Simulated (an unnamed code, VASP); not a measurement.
# CoSi2: VASP beside the unnamed code, part 2 of 2

One calculation is typed for both programs; each brings its own data sets. How far apart do they land? The cell is taken from a series of runs on this material, whose earlier steps may have relaxed, scaled, displaced or heated it; both programs get it as it stands.

VASP 6.6.1 and the unnamed code.

So far: Set-up; the unnamed code: zone-centre phonons, PBEsol.

## 3. VASP: zone-centre phonons, PBEsol

Level of this step: PBEsol, no spin polarisation; plane waves and PAW (Si, Co) (VASP).

The same cell, functional, mesh and smearing now go to VASP, with its own data sets.

Lines of VASP's logs that name or quote its potential files are left out.

INCAR

```
SYSTEM = CoSi2
PREC = Accurate
ENCUT = 600
EDIFF = 1E-08
NELM = 120
ISMEAR = 1
SIGMA = 0.2
LREAL = .FALSE.
ALGO = Normal
GGA = PS
NBANDS = 14
LASPH = .TRUE.
LORBIT = 11
LWAVE = .FALSE.
LCHARG = .FALSE.
ISIF = 2
IBRION = 8
GGA_COMPAT = .FALSE.
KPAR = 2
```

POSCAR

```
CoSi2
1.0
    0.0559275795      2.7065984443      2.6048047369
    2.7065984443      0.0559275795      2.6048047369
    2.7625260238      2.7625260238      0.0000000000
Si Co
2 1
Direct
    0.2451394168      0.2451394168      0.2548605832
    0.7548605832      0.7548605832      0.7451394168
    0.0000000000      0.0000000000      0.0000000000
```

KPOINTS

```
Automatic mesh
0
Gamma
16 16 16
0 0 0
```

PAW data sets: Si and Co (PBE family, release 64).

The run is started by

```
mpirun -np 2 vasp_std
```

Numbers of over 12 decimals in the logs are rounded to 6 here.

The log of the run:

```text
[banner, memory and clock lines left out]
running    2 mpi-ranks, on    1 nodes
 distrk:  each k-point on    1 cores,    2 groups
 distr:  one band on    1 cores,    1 groups

 POSCAR found type information on POSCAR SiCo
 POSCAR found :  2 types and       3 ions
|                                                                             |
|               ----> ADVICE to this user running VASP <----                  |
|                                                                             |
|     You enforced a specific xc type in the INCAR file but a different       |
|     [... a line on the potential file left out ...]
|     I HOPE YOU KNOW WHAT YOU ARE DOING!                                     |
|                                                                             |

 LDA part: xc-table for (Slater+PW92), standard interpolation
 POSCAR, INCAR and KPOINTS ok, starting setup
 FFT: planning ... GRIDC
 FFT: planning ... GRID_SOFT
 FFT: planning ... GRID
 WAVECAR not read
 entering main loop
       N       E                     dE             d eps       ncg     rms          rms(c)
DAV:   1     0.692479142128E+02    0.69248E+02   -0.76169E+03 17420   0.130E+03
DAV:   2    -0.184506868840E+02   -0.87699E+02   -0.79851E+02 18114   0.240E+02
DAV:   3    -0.225017424092E+02   -0.40511E+01   -0.39317E+01 22760   0.577E+01
DAV:   4    -0.225829569985E+02   -0.81215E-01   -0.81091E-01 20512   0.764E+00
DAV:   5    -0.225854306204E+02   -0.24736E-02   -0.24733E-02 23462   0.143E+00    0.152E+01
DAV:   6    -0.264991368622E+02   -0.39137E+01   -0.33593E+01 19772   0.125E+02    0.185E+01
DAV:   7    -0.209685188834E+02    0.55306E+01   -0.14646E+01 22140   0.976E+01    0.343E+00
DAV:   8    -0.209818439128E+02   -0.13325E-01   -0.10583E+00 21458   0.781E+00    0.199E+00
DAV:   9    -0.209410532943E+02    0.40791E-01   -0.10929E-01 21568   0.654E+00    0.480E-01
DAV:  10    -0.209404935632E+02    0.55973E-03   -0.77046E-03 25908   0.136E+00    0.125E-01
DAV:  11    -0.209403030442E+02    0.19052E-03   -0.76662E-04 25150   0.534E-01    0.437E-02
DAV:  12    -0.209403158579E+02   -0.12814E-04   -0.46870E-05 20708   0.570E-02    0.202E-02
DAV:  13    -0.209403134455E+02    0.24124E-05   -0.43647E-06 26568   0.295E-02    0.635E-03
DAV:  14    -0.209403134077E+02    0.37759E-07   -0.12337E-06 27170   0.160E-02    0.299E-03
DAV:  15    -0.209403134518E+02   -0.44032E-07   -0.14230E-07 26768   0.686E-03    0.100E-03
DAV:  16    -0.209403134925E+02   -0.40742E-07   -0.15819E-08 12988   0.183E-03    0.283E-04
DAV:  17    -0.209403134959E+02   -0.34370E-08   -0.71921E-09 11538   0.649E-04
   1 F= -.20940313E+02 E0= -.20940759E+02  d E =0.133607E-02
 Linear response reoptimize wavefunctions to high precision
DAV:   1    -0.209403134974E+02   -0.14545E-08   -0.65226E-10 13738   0.316E-04
DAV:   2    -0.209403134974E+02   -0.23419E-10   -0.12354E-10 10878   0.105E-04
 Linear response DOF=           4
 Linear response progress:
  Degree of freedom:   1/  4
       N       E                     dE             d eps       ncg     rms          rms(c)
RMM:   1    -0.205394920414E-01   -0.20539E-01    0.25328E-02144114   0.129E+00
RMM:   2    -0.178017877100E-01    0.27377E-02   -0.10075E-03 80719   0.577E-01    0.963E-02
RMM:   3    -0.179982138388E-01   -0.19643E-03   -0.52838E-04 95605   0.175E-01    0.517E-02
RMM:   4    -0.181928231159E-01   -0.19461E-03   -0.86314E-05 89240   0.724E-02    0.843E-03
RMM:   5    -0.181808375814E-01    0.11986E-04   -0.74973E-06 99542   0.214E-02    0.544E-03
RMM:   6    -0.181554162099E-01    0.25421E-04   -0.14697E-06 98968   0.924E-03    0.136E-03
RMM:   7    -0.181654853366E-01   -0.10069E-04   -0.16155E-07 90233   0.435E-03    0.739E-04
RMM:   8    -0.181682475788E-01   -0.27622E-05   -0.10654E-07 99234   0.210E-03    0.423E-04
RMM:   9    -0.181669683331E-01    0.12792E-05   -0.24027E-09101514   0.633E-04    0.896E-05
RMM:  10    -0.181670687223E-01   -0.10039E-06    0.78695E-10104980   0.186E-04    0.213E-05
RMM:  11    -0.181670374830E-01    0.31239E-07   -0.15838E-10104827   0.651E-05    0.100E-05
RMM:  12    -0.181670397406E-01   -0.22576E-08    0.43200E-10110909   0.278E-05    0.336E-06
 first order change of Fermi-energy  -0.11577E-04
 force on displaced ion       1 direction 1 :  -8.080   0.711   0.000
 Linear response progress:
  Degree of freedom:   2/  4
       N       E                     dE             d eps       ncg     rms          rms(c)
RMM:   1    -0.203524175566E-01   -0.20352E-01    0.34532E-02 43241   0.129E+00
RMM:   2    -0.179803479291E-01    0.23721E-02   -0.94102E-04 24549   0.558E-01    0.105E-01
RMM:   3    -0.181882485586E-01   -0.20790E-03   -0.52400E-04 27686   0.190E-01    0.621E-02
RMM:   4    -0.183496533875E-01   -0.16140E-03   -0.23691E-04 22990   0.191E-01    0.715E-02
RMM:   5    -0.183935185660E-01   -0.43865E-04   -0.90718E-05 22285   0.125E-01    0.823E-03
RMM:   6    -0.183831749840E-01    0.10344E-04   -0.14898E-05 29672   0.267E-02    0.528E-03
RMM:   7    -0.183592254927E-01    0.23949E-04   -0.19520E-06 26763   0.126E-02    0.204E-03
RMM:   8    -0.183728706419E-01   -0.13645E-04   -0.32887E-07 27096   0.582E-03    0.486E-04
RMM:   9    -0.183725391836E-01    0.33146E-06   -0.32406E-08 31039   0.186E-03    0.184E-04
RMM:  10    -0.183718103479E-01    0.72884E-06   -0.38326E-09 30655   0.569E-04    0.917E-05
RMM:  11    -0.183721640232E-01   -0.35368E-06    0.30798E-10 28304   0.262E-04    0.224E-05
RMM:  12    -0.183721499340E-01    0.14089E-07   -0.56025E-10 32018   0.990E-05    0.130E-05
RMM:  13    -0.183721249451E-01    0.24989E-07    0.14077E-10 30968   0.335E-05    0.363E-06
RMM:  14    -0.183721309044E-01   -0.59593E-08   -0.70416E-11 32234   0.172E-05    0.167E-06
 first order change of Fermi-energy  -0.81640E-01
 force on displaced ion       1 direction 3 :   0.000   0.000  -9.929
 Linear response progress:
  Degree of freedom:   3/  4
       N       E                     dE             d eps       ncg     rms          rms(c)
RMM:   1    -0.175843188205E+00   -0.17584E+00   -0.13464E-01 50433   0.267E+00
RMM:   2    -0.172121714975E+00    0.37215E-02   -0.30432E-03 43709   0.734E-01    0.191E-01
RMM:   3    -0.172052916304E+00    0.68799E-04   -0.57393E-04 48019   0.179E-01    0.112E-01
RMM:   4    -0.172633450539E+00   -0.58053E-03   -0.35152E-04 51135   0.131E-01    0.982E-03
RMM:   5    -0.172612135554E+00    0.21315E-04   -0.16614E-05 51735   0.347E-02    0.478E-03
RMM:   6    -0.172597306732E+00    0.14829E-04   -0.11685E-06 52714   0.899E-03    0.223E-03
RMM:   7    -0.172587882921E+00    0.94238E-05   -0.16875E-07 45149   0.492E-03    0.121E-03
RMM:   8    -0.172577646209E+00    0.10237E-04   -0.38766E-08 50534   0.201E-03    0.378E-04
RMM:   9    -0.172574696876E+00    0.29493E-05   -0.75749E-09 49525   0.694E-04    0.791E-05
RMM:  10    -0.172573953309E+00    0.74357E-06   -0.36086E-09 54231   0.247E-04    0.281E-05
RMM:  11    -0.172573824251E+00    0.12906E-06   -0.30404E-09 53914   0.104E-04    0.864E-06
RMM:  12    -0.172573879664E+00   -0.55413E-07   -0.31116E-09 54925   0.551E-05    0.333E-06
RMM:  13    -0.172573838759E+00    0.40906E-07   -0.29603E-09 57881   0.310E-05    0.507E-07
RMM:  14    -0.172573841504E+00   -0.27453E-08   -0.32063E-09 53620   0.234E-05    0.321E-07
 first order change of Fermi-energy   0.52228E-04
 force on displaced ion       3 direction 1 : -11.636   1.237  -0.000
 Linear response progress:
  Degree of freedom:   4/  4
       N       E                     dE             d eps       ncg     rms          rms(c)
RMM:   1    -0.175490979537E+00   -0.17549E+00   -0.13108E-01 28575   0.266E+00
RMM:   2    -0.172312169488E+00    0.31788E-02   -0.28888E-03 24776   0.710E-01    0.191E-01
RMM:   3    -0.172247090003E+00    0.65079E-04   -0.52242E-04 27236   0.171E-01    0.112E-01
RMM:   4    -0.172860754832E+00   -0.61366E-03   -0.35797E-04 28786   0.133E-01    0.892E-03
RMM:   5    -0.172830792254E+00    0.29963E-04   -0.14915E-05 29109   0.337E-02    0.499E-03
RMM:   6    -0.172820594101E+00    0.10198E-04   -0.11066E-06 27313   0.108E-02    0.414E-03
RMM:   7    -0.172802881870E+00    0.17712E-04   -0.35183E-07 25248   0.747E-03    0.971E-04
RMM:   8    -0.172791150709E+00    0.11731E-04   -0.10393E-07 30036   0.227E-03    0.405E-04
RMM:   9    -0.172787999381E+00    0.31513E-05   -0.10927E-08 28367   0.829E-04    0.117E-04
RMM:  10    -0.172786637973E+00    0.13614E-05   -0.27006E-09 29517   0.256E-04    0.393E-05
RMM:  11    -0.172786651186E+00   -0.13213E-07   -0.22897E-09 31427   0.109E-04    0.965E-06
RMM:  12    -0.172786593408E+00    0.57778E-07   -0.21003E-09 31036   0.456E-05    0.300E-06
RMM:  13    -0.172786599889E+00   -0.64809E-08   -0.21395E-09 31517   0.321E-05    0.168E-06
 first order change of Fermi-energy   0.14990E-03
 force on displaced ion       3 direction 3 :  -0.000  -0.000 -11.871
 Linear response finished
```

Hardware: 2 MPI ranks of Intel Xeon Platinum 8375C at 2.90GHz (Ice Lake), shared host.

Parts of OUTCAR (step 3):

```text
ion  position               nearest neighbor table
   1  0.245  0.245  0.255-   3 2.30   3 2.30   3 2.33   3 2.33   2 2.55   2 2.66   2 2.71   2 2.71
                             2 2.71   2 2.71
   2  0.755  0.755  0.745-   3 2.30   3 2.30   3 2.33   3 2.33   1 2.55   1 2.66   1 2.71   1 2.71
                             1 2.71   1 2.71
   3  0.000  0.000  0.000-   2 2.30   2 2.30   1 2.30   1 2.30   2 2.33   1 2.33   2 2.33   1 2.33

  LATTYP: Found a body centered orthorhombic cell.
 ALAT       =     3.7486146864
 B/A-ratio  =     1.0421988111
 C/A-ratio  =     1.3897425875

 Subroutine GETGRP returns: Found  8 space group operations
 (whereof  8 operations were pure point group operations)

The static configuration has the point symmetry D_2h.

 Found    621 irreducible k-points:

   k-points           NKPTS =    621   k-points in BZ     NKDIM =    621   number of bands    NBANDS=     14

   dimension x,y,z NGX =    30 NGY =   30 NGZ =   32
   dimension x,y,z NGXF=    60 NGYF=   60 NGZF=   64

   ENCUT  =  600.0 eV  44.10 Ry    6.64 a.u.   7.50  7.50  7.80*2*pi/ulx,y,z

   NELECT =      17.0000    total number of electrons

 k-points in reciprocal lattice and weights: Automatic mesh
   0.00000000  0.00000000  0.00000000       0.000
   0.06250000  0.00000000  0.00000000       0.001
   0.12500000  0.00000000  0.00000000       0.001
   0.18750000  0.00000000  0.00000000       0.001
   0.25000000  0.00000000  0.00000000       0.001
   0.31250000  0.00000000  0.00000000       0.001
   0.37500000  0.00000000  0.00000000       0.001
   0.43750000  0.00000000  0.00000000       0.001
   0.50000000  0.00000000  0.00000000       0.000
[...]
0.25000000  0.25000000  0.50000000       0.000
  -0.25000000  0.25000000  0.50000000       0.000

 average (electrostatic) potential at core
       1 -79.1017       2 -79.1017       3 -77.9917

  Total       -1.0864942     -1.0864942      0.0100277     -1.0898569      0.0000000      0.0000000
  in kB      -45.6321179    -45.6321179      0.4211561    -45.7733512      0.0000000      0.0000000
  external PRESSURE =     -30.2810266 kB  Pullay stress =       0.0000000 kB

  energy-cutoff  :      600.00
  volume of cell :       38.15
      direct lattice vectors                 reciprocal lattice vectors
     0.055927579  2.706598444  2.604804737    -0.188631492  0.188631492  0.191952968
     2.706598444  0.055927579  2.604804737     0.188631492 -0.188631492  0.191952968
     2.762526024  2.762526024  0.000000000     0.180993770  0.180993770 -0.191952968

 POSITION                                       TOTAL-FORCE (eV/Angst)
 -----------------------------------------------------------------------------------
      1.38126      1.38126      1.27708        -0.000000     -0.000000     -0.000848
      4.14379      4.14379      3.93253         0.000000      0.000000      0.000848
      0.00000      0.00000      0.00000        -0.000000     -0.000000      0.000000
 -----------------------------------------------------------------------------------
    total drift:                               -0.000000      0.000000      0.000000

 Eigenvectors and eigenvalues of the dynamical matrix
 ----------------------------------------------------

   1 f  =   11.007448 THz    69.161837 2PiTHz  367.168954 cm-1    45.523128 meV
             X         Y         Z           dx          dy          dz
      1.381263  1.381263  1.277081    -0.000000    0.000000   -0.707107
      4.143789  4.143789  3.932529     0.000000   -0.000000    0.707107
      0.000000  0.000000  0.000000     0.000000   -0.000000   -0.000000

   2 f  =   10.460098 THz    65.722734 2PiTHz  348.911314 cm-1    43.259470 meV
             X         Y         Z           dx          dy          dz
      1.381263  1.381263  1.277081     0.357799   -0.357799    0.000000
      4.143789  4.143789  3.932529     0.357799   -0.357799    0.000000
      0.000000  0.000000  0.000000    -0.493923    0.493923    0.000000

   3 f  =   10.043931 THz    63.107878 2PiTHz  335.029469 cm-1    41.538341 meV
             X         Y         Z           dx          dy          dz
      1.381263  1.381263  1.277081     0.000000    0.000000    0.505961
      4.143789  4.143789  3.932529     0.000000    0.000000    0.505961
      0.000000  0.000000  0.000000    -0.000000    0.000000   -0.698575

   4 f  =    9.847595 THz    61.874264 2PiTHz  328.480409 cm-1    40.726362 meV
             X         Y         Z           dx          dy          dz
      1.381263  1.381263  1.277081     0.500000   -0.500000   -0.000000
      4.143789  4.143789  3.932529    -0.500000    0.500000    0.000000
      0.000000  0.000000  0.000000     0.000000    0.000000   -0.000000

   5 f  =    9.401211 THz    59.069548 2PiTHz  313.590629 cm-1    38.880265 meV
             X         Y         Z           dx          dy          dz
      1.381263  1.381263  1.277081     0.357777    0.357777    0.000000
      4.143789  4.143789  3.932529     0.357777    0.357777   -0.000000
      0.000000  0.000000  0.000000    -0.493955   -0.493955    0.000000

   6 f  =    9.110274 THz    57.241539 2PiTHz  303.886025 cm-1    37.677048 meV
             X         Y         Z           dx          dy          dz
      1.381263  1.381263  1.277081    -0.500000   -0.500000   -0.000000
      4.143789  4.143789  3.932529     0.500000    0.500000    0.000000
      0.000000  0.000000  0.000000    -0.000000   -0.000000   -0.000000

   7 f/i=    0.000099 THz     0.000620 2PiTHz    0.003290 cm-1     0.000408 meV
             X         Y         Z           dx          dy          dz
      1.381263  1.381263  1.277081     0.000000    0.000000    0.493967
      4.143789  4.143789  3.932529     0.000000    0.000000    0.493967
      0.000000  0.000000  0.000000     0.000000    0.000000    0.715536

   8 f/i=    0.000142 THz     0.000894 2PiTHz    0.004744 cm-1     0.000588 meV
             X         Y         Z           dx          dy          dz
      1.381263  1.381263  1.277081    -0.349279   -0.349279    0.000000
      4.143789  4.143789  3.932529    -0.349279   -0.349279    0.000000
      0.000000  0.000000  0.000000    -0.505973   -0.505973    0.000000

   9 f/i=    0.000805 THz     0.005060 2PiTHz    0.026863 cm-1     0.003331 meV
             X         Y         Z           dx          dy          dz
      1.381263  1.381263  1.277081    -0.349257    0.349257   -0.000000
      4.143789  4.143789  3.932529    -0.349257    0.349257   -0.000000
      0.000000  0.000000  0.000000    -0.506004    0.506004   -0.000000

 ELASTIC MODULI CONTR FROM IONIC RELAXATION (kBar)
 Direction    XX          YY          ZZ          XY          YZ          ZX
 --------------------------------------------------------------------------------
 XX          -9.1357     -9.1357     14.4744     62.2445      0.0000     -0.0000
 YY          -9.1357     -9.1357     14.4744     62.2445     -0.0000      0.0000
 ZZ          14.4744     14.4744    -22.9330    -98.6192     -0.0000     -0.0000
 XY          62.2445     62.2445    -98.6192   -424.0932     -0.0000     -0.0000
 YZ           0.0000     -0.0000     -0.0000     -0.0000   -624.7887     47.4122
 ZX          -0.0000      0.0000     -0.0000     -0.0000     47.4122   -621.7196
 --------------------------------------------------------------------------------
```

This run has no spin polarisation, so a moment on Co, if there is one, isn't seen. Its electron count is odd, so without a moment it is a metal by construction.

## 4. Comparison

Known differences besides the potentials themselves: the data sets hold 25 valence electrons in the unnamed code (on its PAW soft_1 files) and 17 in VASP; the cutoff is 420 eV in the unnamed code and 600 eV in VASP; the unnamed code makes its cores anew for this functional, VASP keeps those of its PBE data sets. Total energies have different zeros and are not compared.

Compared:

| quantity | unnamed code | VASP | difference |
| --- | --- | --- | --- |
| optical mode 1 (cm⁻¹) | 303.4 | 303.9 | -0.17 % |
| optical mode 2 (cm⁻¹) | 311.3 | 313.6 | -0.73 % |
| optical mode 3 (cm⁻¹) | 327.9 | 328.5 | -0.19 % |
| optical mode 4 (cm⁻¹) | 333.2 | 335.0 | -0.56 % |
| optical mode 5 (cm⁻¹) | 346.7 | 348.9 | -0.62 % |
| optical mode 6 (cm⁻¹) | 366.4 | 367.2 | -0.20 % |

Modes are paired by rising frequency, not by their patterns, so a pair may set unlike modes beside each other; they are those without the splitting of longitudinal modes.

## 5. Outcome

```yaml
r_m_s_difference_of_the_optical_zone_centre_modes_each_program_s_sorted_by_frequency_zone_centre_phonons_pbesol: 1.6 cm⁻¹
difference_in_optical_mode_2_zone_centre_phonons_pbesol: -0.7 %
```

The r.m.s. difference of the optical zone-centre modes, each program's sorted by frequency is 1.6 cm⁻¹ (zone-centre phonons, PBEsol). The data sets hold unlike numbers of valence electrons (25 in the unnamed code and 17 in VASP), so part of the differences may come from the potentials. Among the rows given in per cent, the largest difference of the zone-centre phonons, PBEsol pair is in optical mode 2, -0.7 %. How closely two codes agree says nothing of how well the functional describes the real material.

[Lines on the potential files, build, host, timing and source positions are cut from VASP's logs without a mark.]

[Logs are printed without paths, hosts, clocks, repeated set-up lines and the standing remarks that a program may print on its own settings, such as how far it seeks lower states.]

[Hosts, paths, dates, database ids (printed as entryN), source tags and the programs' standing remarks are cut or masked in the printed files.]

[VASP runs that did not converge can be left out without a line of their own.]
